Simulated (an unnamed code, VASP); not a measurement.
# CoSi2: VASP beside the unnamed code, part 2 of 2

One calculation is typed for both programs; each brings its own data sets. How far apart do they land? The cell is taken from a series of runs on this material, whose earlier steps may have relaxed, scaled, displaced or heated it; both programs get it as it stands.

VASP 6.6.1 and the unnamed code.

So far: The starting structure; the unnamed code: zone-centre phonons, PBEsol.

### Step 3. VASP: zone-centre phonons, PBEsol

Level of this step: PBEsol, no spin polarisation; plane waves and PAW (Si, Co) (VASP).

The same cell, functional, mesh and smearing now go to VASP, with its own data sets.

Lines of VASP's logs that name or quote its potential files are left out.

INCAR reads:

```
SYSTEM = CoSi2
PREC = Accurate
ENCUT = 600
EDIFF = 1E-08
NELM = 120
ISMEAR = 1
SIGMA = 0.2
LREAL = .FALSE.
ALGO = Normal
GGA = PS
NBANDS = 14
LASPH = .TRUE.
LORBIT = 11
LWAVE = .FALSE.
LCHARG = .FALSE.
ISIF = 2
IBRION = 8
GGA_COMPAT = .FALSE.
KPAR = 2
```

POSCAR reads:

```
CoSi2
1.0
    0.1036032433      2.6801900165      2.6801900165
    2.6801900165      0.1036032433      2.6801900165
    2.6801900165      2.6801900165      0.1036032433
Si Co
2 1
Direct
    0.2443116314      0.2443116314      0.2443116314
    0.7556883686      0.7556883686      0.7556883686
    0.0000000000      0.0000000000      0.0000000000
```

KPOINTS reads:

```
Automatic mesh
0
Gamma
16 16 16
0 0 0
```

The projector-augmented-wave data sets are Si and Co (PBE family, release 64).

Run with:

```console
$ mpirun -np 2 vasp_std
```

Numbers of over 12 decimals in the logs are rounded to 6 here.

The log of the run:

```text
[banner, memory and clock lines left out]
running    2 mpi-ranks, on    1 nodes
 distrk:  each k-point on    1 cores,    2 groups
 distr:  one band on    1 cores,    1 groups

 POSCAR found type information on POSCAR SiCo
 POSCAR found :  2 types and       3 ions
|                                                                             |
|               ----> ADVICE to this user running VASP <----                  |
|                                                                             |
|     You enforced a specific xc type in the INCAR file but a different       |
|     [... a line on the potential file left out ...]
|     I HOPE YOU KNOW WHAT YOU ARE DOING!                                     |
|                                                                             |

 LDA part: xc-table for (Slater+PW92), standard interpolation
 POSCAR, INCAR and KPOINTS ok, starting setup
 FFT: planning ... GRIDC
 FFT: planning ... GRID_SOFT
 FFT: planning ... GRID
 WAVECAR not read
 entering main loop
       N       E                     dE             d eps       ncg     rms          rms(c)
DAV:   1     0.715109898836E+02    0.71511E+02   -0.76982E+03 11698   0.132E+03
DAV:   2    -0.182707855172E+02   -0.89782E+02   -0.81625E+02 12192   0.244E+02
DAV:   3    -0.224589063571E+02   -0.41881E+01   -0.40644E+01 15334   0.590E+01
DAV:   4    -0.225426466425E+02   -0.83740E-01   -0.83620E-01 13766   0.773E+00
DAV:   5    -0.225450809648E+02   -0.24343E-02   -0.24341E-02 15672   0.143E+00    0.159E+01
DAV:   6    -0.258944786239E+02   -0.33494E+01   -0.31017E+01 13460   0.122E+02    0.171E+01
DAV:   7    -0.209470195321E+02    0.49475E+01   -0.13844E+01 14878   0.961E+01    0.379E+00
DAV:   8    -0.209459907203E+02    0.10288E-02   -0.93531E-01 14454   0.692E+00    0.195E+00
DAV:   9    -0.209072394090E+02    0.38751E-01   -0.95232E-02 14590   0.635E+00    0.458E-01
DAV:  10    -0.209068186810E+02    0.42073E-03   -0.68151E-03 17304   0.115E+00    0.989E-02
DAV:  11    -0.209066968694E+02    0.12181E-03   -0.53599E-04 17124   0.443E-01    0.400E-02
DAV:  12    -0.209067032828E+02   -0.64134E-05   -0.27555E-05 13670   0.471E-02    0.185E-02
DAV:  13    -0.209067028547E+02    0.42808E-06   -0.18920E-06 17020   0.136E-02    0.531E-03
DAV:  14    -0.209067028567E+02   -0.19695E-08   -0.46719E-07 17242   0.968E-03    0.228E-03
DAV:  15    -0.209067029386E+02   -0.81884E-07   -0.98962E-08 16694   0.589E-03    0.684E-04
DAV:  16    -0.209067029793E+02   -0.40685E-07   -0.11104E-08  8496   0.135E-03    0.110E-04
DAV:  17    -0.209067029704E+02    0.89021E-08   -0.33887E-09  7602   0.992E-04
   1 F= -.20906703E+02 E0= -.20906770E+02  d E =0.202094E-03
 Linear response reoptimize wavefunctions to high precision
DAV:   1    -0.209067029715E+02   -0.11421E-08   -0.72622E-10  8946   0.355E-04
DAV:   2    -0.209067029715E+02   -0.23874E-10   -0.20658E-10  7164   0.162E-04
 Linear response DOF=           2
 Linear response progress:
  Degree of freedom:   1/  2
       N       E                     dE             d eps       ncg     rms          rms(c)
RMM:   1    -0.207709855927E-01   -0.20771E-01    0.27554E-02 76443   0.134E+00
RMM:   2    -0.180517530528E-01    0.27192E-02   -0.99093E-04 43464   0.591E-01    0.108E-01
RMM:   3    -0.182687262229E-01   -0.21697E-03   -0.54346E-04 50576   0.190E-01    0.603E-02
RMM:   4    -0.184766963461E-01   -0.20797E-03   -0.19653E-04 40354   0.175E-01    0.642E-02
RMM:   5    -0.184968202169E-01   -0.20124E-04   -0.75440E-05 40267   0.120E-01    0.817E-03
RMM:   6    -0.184847298071E-01    0.12090E-04   -0.10010E-05 53301   0.234E-02    0.500E-03
RMM:   7    -0.184633582467E-01    0.21372E-04   -0.15981E-06 49268   0.109E-02    0.180E-03
RMM:   8    -0.184755656566E-01   -0.12207E-04   -0.28551E-07 49088   0.494E-03    0.392E-04
RMM:   9    -0.184753146196E-01    0.25104E-06   -0.57791E-08 56721   0.163E-03    0.179E-04
RMM:  10    -0.184746491903E-01    0.66543E-06   -0.19003E-08 53378   0.538E-04    0.837E-05
RMM:  11    -0.184749460593E-01   -0.29687E-06    0.20562E-09 51984   0.244E-04    0.212E-05
RMM:  12    -0.184749476365E-01   -0.15772E-08    0.24000E-10 57403   0.875E-05    0.120E-05
 first order change of Fermi-energy  -0.15456E+00
 force on displaced ion       1 direction 1 : -10.388   0.557   0.557
 Linear response progress:
  Degree of freedom:   2/  2
       N       E                     dE             d eps       ncg     rms          rms(c)
RMM:   1    -0.176279928261E+00   -0.17628E+00   -0.13217E-01 50158   0.270E+00
RMM:   2    -0.172692865271E+00    0.35871E-02   -0.30639E-03 43629   0.749E-01    0.198E-01
RMM:   3    -0.172622233977E+00    0.70631E-04   -0.59122E-04 48155   0.185E-01    0.115E-01
RMM:   4    -0.173250676205E+00   -0.62844E-03   -0.36639E-04 51644   0.136E-01    0.978E-03
RMM:   5    -0.173227553090E+00    0.23123E-04   -0.16844E-05 52237   0.362E-02    0.580E-03
RMM:   6    -0.173223073623E+00    0.44795E-05   -0.13913E-06 47972   0.124E-02    0.440E-03
RMM:   7    -0.173201682750E+00    0.21391E-04   -0.54005E-07 52429   0.699E-03    0.110E-03
RMM:   8    -0.173191594585E+00    0.10088E-04   -0.37435E-08 53996   0.166E-03    0.407E-04
RMM:   9    -0.173187373418E+00    0.42212E-05   -0.19862E-09 50722   0.440E-04    0.674E-05
RMM:  10    -0.173187144004E+00    0.22941E-06   -0.10202E-09 55806   0.150E-04    0.226E-05
RMM:  11    -0.173187039101E+00    0.10490E-06   -0.82147E-10 53884   0.674E-05    0.610E-06
RMM:  12    -0.173187045339E+00   -0.62381E-08   -0.84808E-10 56622   0.300E-05    0.162E-06
 first order change of Fermi-energy   0.45847E-03
 force on displaced ion       3 direction 1 : -14.153   0.754   0.754
 Linear response finished
```

Hardware: 2 MPI ranks of Intel Xeon 6975P-C (Granite Rapids), shared host.

From OUTCAR (step 3):

```text
ion  position               nearest neighbor table
   1  0.244  0.244  0.244-   3 2.27   3 2.27   3 2.27   3 2.31   2 2.57   2 2.57   2 2.57   2 2.70
                             2 2.70   2 2.70
   2  0.756  0.756  0.756-   3 2.27   3 2.27   3 2.27   3 2.31   1 2.57   1 2.57   1 2.57   1 2.70
                             1 2.70   1 2.70
   3  0.000  0.000  0.000-   2 2.27   2 2.27   2 2.27   1 2.27   1 2.27   1 2.27   2 2.31   1 2.31

  LATTYP: Found a trigonal (rhomboedric) cell.
 ALAT       =     3.7917767183
 COS(alpha) =     0.5382530507

 Subroutine GETGRP returns: Found 12 space group operations
 (whereof 12 operations were pure point group operations)

The static configuration has the point symmetry D_3d.

 Found    417 irreducible k-points:

   k-points           NKPTS =    417   k-points in BZ     NKDIM =    417   number of bands    NBANDS=     14

   dimension x,y,z NGX =    30 NGY =   30 NGZ =   30
   dimension x,y,z NGXF=    60 NGYF=   60 NGZF=   60

   ENCUT  =  600.0 eV  44.10 Ry    6.64 a.u.   7.57  7.57  7.57*2*pi/ulx,y,z

   NELECT =      17.0000    total number of electrons

 k-points in reciprocal lattice and weights: Automatic mesh
   0.00000000  0.00000000  0.00000000       0.000
   0.06250000  0.00000000  0.00000000       0.001
   0.12500000  0.00000000  0.00000000       0.001
   0.18750000 -0.00000000 -0.00000000       0.001
   0.25000000  0.00000000  0.00000000       0.001
   0.31250000  0.00000000  0.00000000       0.001
   0.37500000 -0.00000000 -0.00000000       0.001
   0.43750000  0.00000000  0.00000000       0.001
   0.50000000  0.00000000  0.00000000       0.001
[...]
-0.43750000  0.50000000  0.43750000       0.001
   0.50000000  0.50000000  0.50000000       0.000

 average (electrostatic) potential at core
       1 -78.3317       2 -78.3317       3 -77.3751

  Total        1.6089367      1.6089367      1.6089367     -0.7973111     -0.7973111     -0.7973111
  in kB       71.0641624     71.0641624     71.0641624    -35.2159552    -35.2159552    -35.2159552
  external PRESSURE =      71.0641624 kB  Pullay stress =       0.0000000 kB

  energy-cutoff  :      600.00
  volume of cell :       36.27
      direct lattice vectors                 reciprocal lattice vectors
     0.103603243  2.680190017  2.680190017    -0.197734680  0.190375673  0.190375673
     2.680190017  0.103603243  2.680190017     0.190375673 -0.197734680  0.190375673
     2.680190017  2.680190017  0.103603243     0.190375673  0.190375673 -0.197734680

 POSITION                                       TOTAL-FORCE (eV/Angst)
 -----------------------------------------------------------------------------------
      1.33491      1.33491      1.33491        -0.000604     -0.000604     -0.000604
      4.12907      4.12907      4.12907         0.000604      0.000604      0.000604
      0.00000      0.00000      0.00000         0.000000      0.000000      0.000000
 -----------------------------------------------------------------------------------
    total drift:                               -0.000000      0.000000      0.000000

 Eigenvectors and eigenvalues of the dynamical matrix
 ----------------------------------------------------

   1 f  =   11.257951 THz    70.735795 2PiTHz  375.524837 cm-1    46.559125 meV
             X         Y         Z           dx          dy          dz
      1.334915  1.334915  1.334915     0.377627   -0.334093   -0.043534
      4.129069  4.129069  4.129069     0.377627   -0.334093   -0.043534
      0.000000  0.000000  0.000000    -0.521137    0.461059    0.060078

   2 f  =   11.257951 THz    70.735795 2PiTHz  375.524837 cm-1    46.559125 meV
             X         Y         Z           dx          dy          dz
      1.334915  1.334915  1.334915     0.167754    0.243157   -0.410912
      4.129069  4.129069  4.129069     0.167754    0.243157   -0.410912
      0.000000  0.000000  0.000000    -0.231506   -0.335565    0.567071

   3 f  =   11.206206 THz    70.410667 2PiTHz  373.798785 cm-1    46.345122 meV
             X         Y         Z           dx          dy          dz
      1.334915  1.334915  1.334915    -0.047128   -0.474767    0.521896
      4.129069  4.129069  4.129069     0.047128    0.474767   -0.521896
      0.000000  0.000000  0.000000    -0.000000    0.000000    0.000000

   4 f  =   11.206206 THz    70.410667 2PiTHz  373.798785 cm-1    46.345122 meV
             X         Y         Z           dx          dy          dz
      1.334915  1.334915  1.334915    -0.575424    0.328526    0.246897
      4.129069  4.129069  4.129069     0.575424   -0.328526   -0.246897
      0.000000  0.000000  0.000000     0.000000   -0.000000    0.000000

   5 f  =   10.368002 THz    65.144077 2PiTHz  345.839318 cm-1    42.878591 meV
             X         Y         Z           dx          dy          dz
      1.334915  1.334915  1.334915     0.292174    0.292174    0.292174
      4.129069  4.129069  4.129069     0.292174    0.292174    0.292174
      0.000000  0.000000  0.000000    -0.403239   -0.403239   -0.403239

   6 f  =   10.311931 THz    64.791772 2PiTHz  343.968989 cm-1    42.646700 meV
             X         Y         Z           dx          dy          dz
      1.334915  1.334915  1.334915    -0.408248   -0.408248   -0.408248
      4.129069  4.129069  4.129069     0.408248    0.408248    0.408248
      0.000000  0.000000  0.000000    -0.000000    0.000000   -0.000000

   7 f/i=    0.001988 THz     0.012491 2PiTHz    0.066313 cm-1     0.008222 meV
             X         Y         Z           dx          dy          dz
      1.334915  1.334915  1.334915     0.285133    0.285133    0.285133
      4.129069  4.129069  4.129069     0.285133    0.285133    0.285133
      0.000000  0.000000  0.000000     0.413196    0.413196    0.413196

   8 f/i=    0.002573 THz     0.016169 2PiTHz    0.085840 cm-1     0.010643 meV
             X         Y         Z           dx          dy          dz
      1.334915  1.334915  1.334915     0.178565    0.223812   -0.402377
      4.129069  4.129069  4.129069     0.178565    0.223812   -0.402377
      0.000000  0.000000  0.000000     0.258784    0.324358   -0.583141

   9 f/i=    0.002573 THz     0.016169 2PiTHz    0.085840 cm-1     0.010643 meV
             X         Y         Z           dx          dy          dz
      1.334915  1.334915  1.334915    -0.361530    0.335407    0.026123
      4.129069  4.129069  4.129069    -0.361530    0.335407    0.026123
      0.000000  0.000000  0.000000    -0.523945    0.486086    0.037859

 ELASTIC MODULI CONTR FROM IONIC RELAXATION (kBar)
 Direction    XX          YY          ZZ          XY          YZ          ZX
 --------------------------------------------------------------------------------
 XX         -33.7417     16.8022     16.8022     61.3949   -130.3185     59.1273
 YY          16.8022    -33.7417     16.8022     59.1273     61.3949   -130.3185
 ZZ          16.8022     16.8022    -33.7417   -130.3185     59.1273     61.3949
 XY          61.3949     59.1273   -130.3185   -712.1731      6.4977      6.4977
 YZ        -130.3185     61.3949     59.1273      6.4977   -712.1731      6.4977
 ZX          59.1273   -130.3185     61.3949      6.4977      6.4977   -712.1731
 --------------------------------------------------------------------------------
```

This run has no spin polarisation, so a moment on Co, if there is one, isn't seen. Its electron count is odd, so without a moment it is a metal by construction.

### Step 4. Side by side

Known differences besides the potentials themselves: the data sets hold 25 valence electrons in the unnamed code (on its PAW soft_1 files) and 17 in VASP; the cutoff is 420 eV in the unnamed code and 600 eV in VASP; the unnamed code makes its cores anew for this functional, VASP keeps those of its PBE data sets. Total energies have different zeros and are not compared.

The two programs side by side:

```csv
quantity,unnamed code,VASP,difference
optical mode 1 (cm⁻¹),343.1,344.0,-0.26 %
optical mode 2 (cm⁻¹),343.5,345.8,-0.69 %
optical mode 3 to 4 (cm⁻¹),373.1,373.8,-0.19 %
optical mode 5 to 6 (cm⁻¹),373.4,375.5,-0.57 %
```

Modes are paired by rising frequency, not by their patterns, so a pair may set unlike modes beside each other; they are those without the splitting of longitudinal modes.

### Step 5. Summary of results

```json
{
 "r.m.s. difference of the optical zone-centre modes, each program's sorted by frequency (zone-centre phonons, PBEsol)": "1.7 cm⁻¹",
 "difference in optical mode 2 (zone-centre phonons, PBEsol)": "-0.7 %"
}
```

In words: The r.m.s. difference of the optical zone-centre modes, each program's sorted by frequency is 1.7 cm⁻¹ (zone-centre phonons, PBEsol). The data sets hold unlike numbers of valence electrons (25 in the unnamed code and 17 in VASP), so part of the differences may come from the potentials. Among the rows given in per cent, the largest difference of the zone-centre phonons, PBEsol pair is in optical mode 2, -0.7 %. How closely two codes agree says nothing of how well the functional describes the real material.

[Lines on the potential files, build, host, timing and source positions are cut from VASP's logs without a mark.]

[Logs are printed without paths, hosts, clocks, repeated set-up lines and the standing remarks that a program may print on its own settings, such as how far it seeks lower states.]

[Hosts, paths, dates, database ids (printed as entryN), source tags and the programs' standing remarks are cut or masked in the printed files.]

[VASP runs that did not converge can be left out without a line of their own.]
